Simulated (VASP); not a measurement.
# YTe (Fm-3m) in VASP: notebook

Runs on YTe. Level: PBE+D3(BJ). Tasks: single point, relaxation of cell and atoms.

Program: VASP 6.6.1. These are calculated values, not measurements. Logs are shortened: lines on timing, memory, paths and dates and some standing lists are left out, and cuts for length are marked.

## Step 1: The structure

It takes space group Fm-3m (No. 225, cubic). Conventional cell: a = 6.088 Å, b = 6.088 Å, c = 6.088 Å, α = 90.00°, β = 90.00°, γ = 90.00°. Around Y (site symmetry m-3m) lie 6 Te at 3.04 Å. Te (site symmetry m-3m) is surrounded by 6 Y at 3.04 Å.

## Step 2: Single point, PBE+D3(BJ)

INCAR reads:

```
ALGO = Normal ; EDIFF = 1E-6
ENCUT = 520 ; GGA = PE
ISIF = 2 ; ISMEAR = 0
IVDW = 12 ; LASPH = T
LCHARG = T ; LELF = T
LREAL = F ; LVHAR = T
LWAVE = F ; NBANDS = 16
NELM = 100 ; PREC = Accurate
SIGMA = 0.1
```

KPOINTS reads:

```
k-points
0
Gamma
  12 12 12
```

POSCAR reads:

```
YTe
1.0
    0.0000000000     -3.0437860830     -3.0437860830
    3.0437860830      0.0000000000     -3.0437860830
    3.0437860830     -3.0437860830      0.0000000000
Y Te
1 1
Direct
    0.0000000000      0.0000000000      0.0000000000
    0.5000000000      0.5000000000      0.5000000000
```

Potentials or basis: VASP PAW PBE potentials, release 64 (Y_sv, Te).

Started as:

```
$ cat potpaw_PBE.64/Y_sv/POTCAR potpaw_PBE.64/Te/POTCAR > POTCAR
$ mpirun -np 1 vasp_std > vasp.out
```

OUTCAR:

```text
EDIFF = 1E-6
   ENCUT = 520
   GGA = PE
   ISIF = 2
   ISMEAR = 0
   IVDW = 12
   LASPH = T
   LREAL = F
   NELM = 100
   PREC = Accurate
 IVDW          = 12

 ion  position               nearest neighbor table
   1  0.000  0.000  0.000-   2 3.04   2 3.04   2 3.04   2 3.04   2 3.04   2 3.04
   2  0.500  0.500  0.500-   1 3.04   1 3.04   1 3.04   1 3.04   1 3.04   1 3.04

  LATTYP: Found a face centered cubic cell.
 ALAT       =     6.0875721660

  Lattice vectors:

 A1 = (   0.0000000000,  -3.0437860830,  -3.0437860830)
 A2 = (   3.0437860830,   0.0000000000,  -3.0437860830)
 A3 = (   3.0437860830,  -3.0437860830,   0.0000000000)

Analysis of symmetry for initial positions (statically):
=====================================================================
 Subroutine PRICEL returns:
 Original cell was already a primitive cell.

 Routine SETGRP: Setting up the symmetry group for a
 face centered cubic supercell.

 Subroutine GETGRP returns: Found 48 space group operations
 (whereof 48 operations were pure point group operations)
 out of a pool of 48 trial point group operations.

The static configuration has the point symmetry O_h .

Analysis of symmetry for dynamics (positions and initial velocities):
=====================================================================
 Subroutine PRICEL returns:
 Original cell was already a primitive cell.

 Routine SETGRP: Setting up the symmetry group for a
 face centered cubic supercell.

 Subroutine GETGRP returns: Found 48 space group operations
 (whereof 48 operations were pure point group operations)
 out of a pool of 48 trial point group operations.

The dynamic configuration has the point symmetry O_h .

 Subroutine INISYM returns: Found 48 space group operations
 (whereof 48 operations are pure point group operations),
 and found     1 'primitive' translations

----------------------------------------------------------------------------------------

                                     Primitive cell

  volume of cell :      56.3991

  direct lattice vectors                    reciprocal lattice vectors
     0.000000000 -3.043786083 -3.043786083    -0.164269100 -0.164269100 -0.164269100
     3.043786083  0.000000000 -3.043786083     0.164269100  0.164269100 -0.164269100
     3.043786083 -3.043786083  0.000000000     0.164269100 -0.164269100  0.164269100

  length of vectors
     4.304563560  4.304563560  4.304563560     0.284522427  0.284522427  0.284522427

[... 81 lines left out ...]
   LREAL  =      F    real-space projection
   EDIFFG = 0.1E-04   stopping-criterion for IOM
   NSW    =      0    number of steps for IOM
   IBRION =     -1    ionic relax: 0-MD 1-quasi-New 2-CG
   NFREE  =      0    steps in history (QN), initial steepest desc. (CG)
   ISIF   =      2    stress and relaxation
   ISYM   =      2    0-nonsym 1-usesym 2-fastsym
   POTIM  = 0.5000    time-step for ionic-motion
   TEBEG  =    0.0;   TEEND  =   0.0 temperature during run
   PSTRESS=    0.0 pullay stress
   NELECT =      17.0000    total number of electrons
   NUPDOWN=      -1.0000    fix difference up-down
   EMIN   =  10.00;   EMAX   =-10.00  energy-range for DOS
   EFERMI =   0.00;   METHOD = LEGACY
   ISMEAR =     0;   SIGMA  =   0.10  broadening in eV -4-tet -1-fermi 0-gaus
   EFERMI_NEDOS =   21; number of points for ismear=-14 and -15
   IALGO  =     38    algorithm
   IMIX   =      4    mixing-type and parameters
     AMIX     =   0.40;   BMIX     =  1.00
     AMIX_MAG =   1.60;   BMIX_MAG =  1.00
  volume/ion in A,a.u.               =      28.20       190.30
  Fermi-wavevector in a.u.,A,eV,Ry     =   1.097658  2.074273 16.393019  1.204853
  Thomas-Fermi vector in A             =   2.234022
   LORBIT       =      0    0 simple, 1 ext, 2 COOP (PROOUT), +10 PAW based schemes
   GGA     = PE    functional components
   LHFCALC =     F    Hartree Fock is set to
   AEXX    =    0.0000 exact exchange contribution
   IVDW    =    12    specifies the selected vdW correction
   LEPSILON=     F    determine dielectric tensor
   LRPA    =     F    only Hartree local field effects (RPA)
 non-spin polarized calculation
 Gauss-broadening in eV      SIGMA  =   0.10
  energy-cutoff  :      520.00
  volume of cell :       56.40
 maximum number of plane-waves:      1540
   NGX = 17   NGY = 17   NGZ = 17

 number of electron      17.0000001 magnetization

 Free energy of the ion-electron system (eV)
  ---------------------------------------------------
  ext. energy  EPLUGINS =         0.00000000
  ---------------------------------------------------
  free energy    TOTEN  =       -12.19710849 eV

  energy without entropy =      -12.19388464  energy(sigma->0) =      -12.19549656

 E-fermi :   7.0843     XC(G=0):  -9.9301

 val. band max:        6.9967870158   @ k =   0.5000   0.2500   0.0833
 cond. band min:       7.0961503801   @ k =   0.1667   0.0000   0.0000
 fundamental gap:      0.0993633643
 Fermi energy:         7.0843154854

 k-point     1 :       0.0000    0.0000    0.0000
  band No.  band energies     occupation
      1     -36.7285      2.00000
      2     -16.7245      2.00000
      3     -16.7245      2.00000
      4     -16.7245      2.00000
      5      -6.2128      2.00000
      6       4.8542      2.00000
[... 433 lines left out ...]
      3     -16.7550      2.00000
      4     -16.7355      2.00000
      5      -5.1085      2.00000
      6       1.0334      2.00000
[... 8 lines left out ...]
     15      13.1679      0.00000
     16      13.5300      0.00000

 [... further k-points ...]

------------------------ aborting loop because EDIFF is reached ----------------------------------------

 Edisp (eV)   -0.91163

 E8    (eV) :    -0.4489

  FORCE on cell =-STRESS in cart. coord.  units (eV):
  Direction    XX          YY          ZZ          XY          YZ          ZX
  --------------------------------------------------------------------------------------
  -------------------------------------------------------------------------------------
  Total      -0.00205    -0.00205    -0.00205     0.00000     0.00000     0.00000
  in kB      -0.05824    -0.05824    -0.05824     0.00000     0.00000     0.00000
  external pressure =       -0.06 kB  Pullay stress =        0.00 kB

 VOLUME and BASIS-vectors are now :
 -----------------------------------------------------------------------------
  energy-cutoff  :      520.00
  volume of cell :       56.40
      direct lattice vectors                 reciprocal lattice vectors
     0.000000000 -3.043786083 -3.043786083    -0.164269100 -0.164269100 -0.164269100
     3.043786083  0.000000000 -3.043786083     0.164269100  0.164269100 -0.164269100
     3.043786083 -3.043786083  0.000000000     0.164269100 -0.164269100  0.164269100

 POSITION                                       TOTAL-FORCE (eV/Angst)
 -----------------------------------------------------------------------------------
      0.00000      0.00000      0.00000         0.000000      0.000000      0.000000
      3.04379     -3.04379     -3.04379        -0.000000     -0.000000     -0.000000
 -----------------------------------------------------------------------------------
    total drift:                                0.000000      0.000000      0.000000

  FREE ENERGIE OF THE ION-ELECTRON SYSTEM (eV)
  ---------------------------------------------------
  free  energy   TOTEN  =       -13.1087387152 eV

  energy  without entropy=      -13.1055148646  energy(sigma->0) =      -13.10712679
```

Wall time 23 s (1 thread of Intel Xeon 6975P-C (Granite Rapids), shared host); peak memory 0.24 GiB.

Results:

| Item | Value |
| --- | --- |
| Free energy | -13.1087 eV |
| Pressure | 0.0 GPa |
| Band gap on the k mesh | none (metal or under the smearing width) |
| Dispersion energy per atom | -0.456 eV |

Caveat: pairwise dispersion overbinds metals, which lowers pressure and volume.

[end of part 1 of 2]
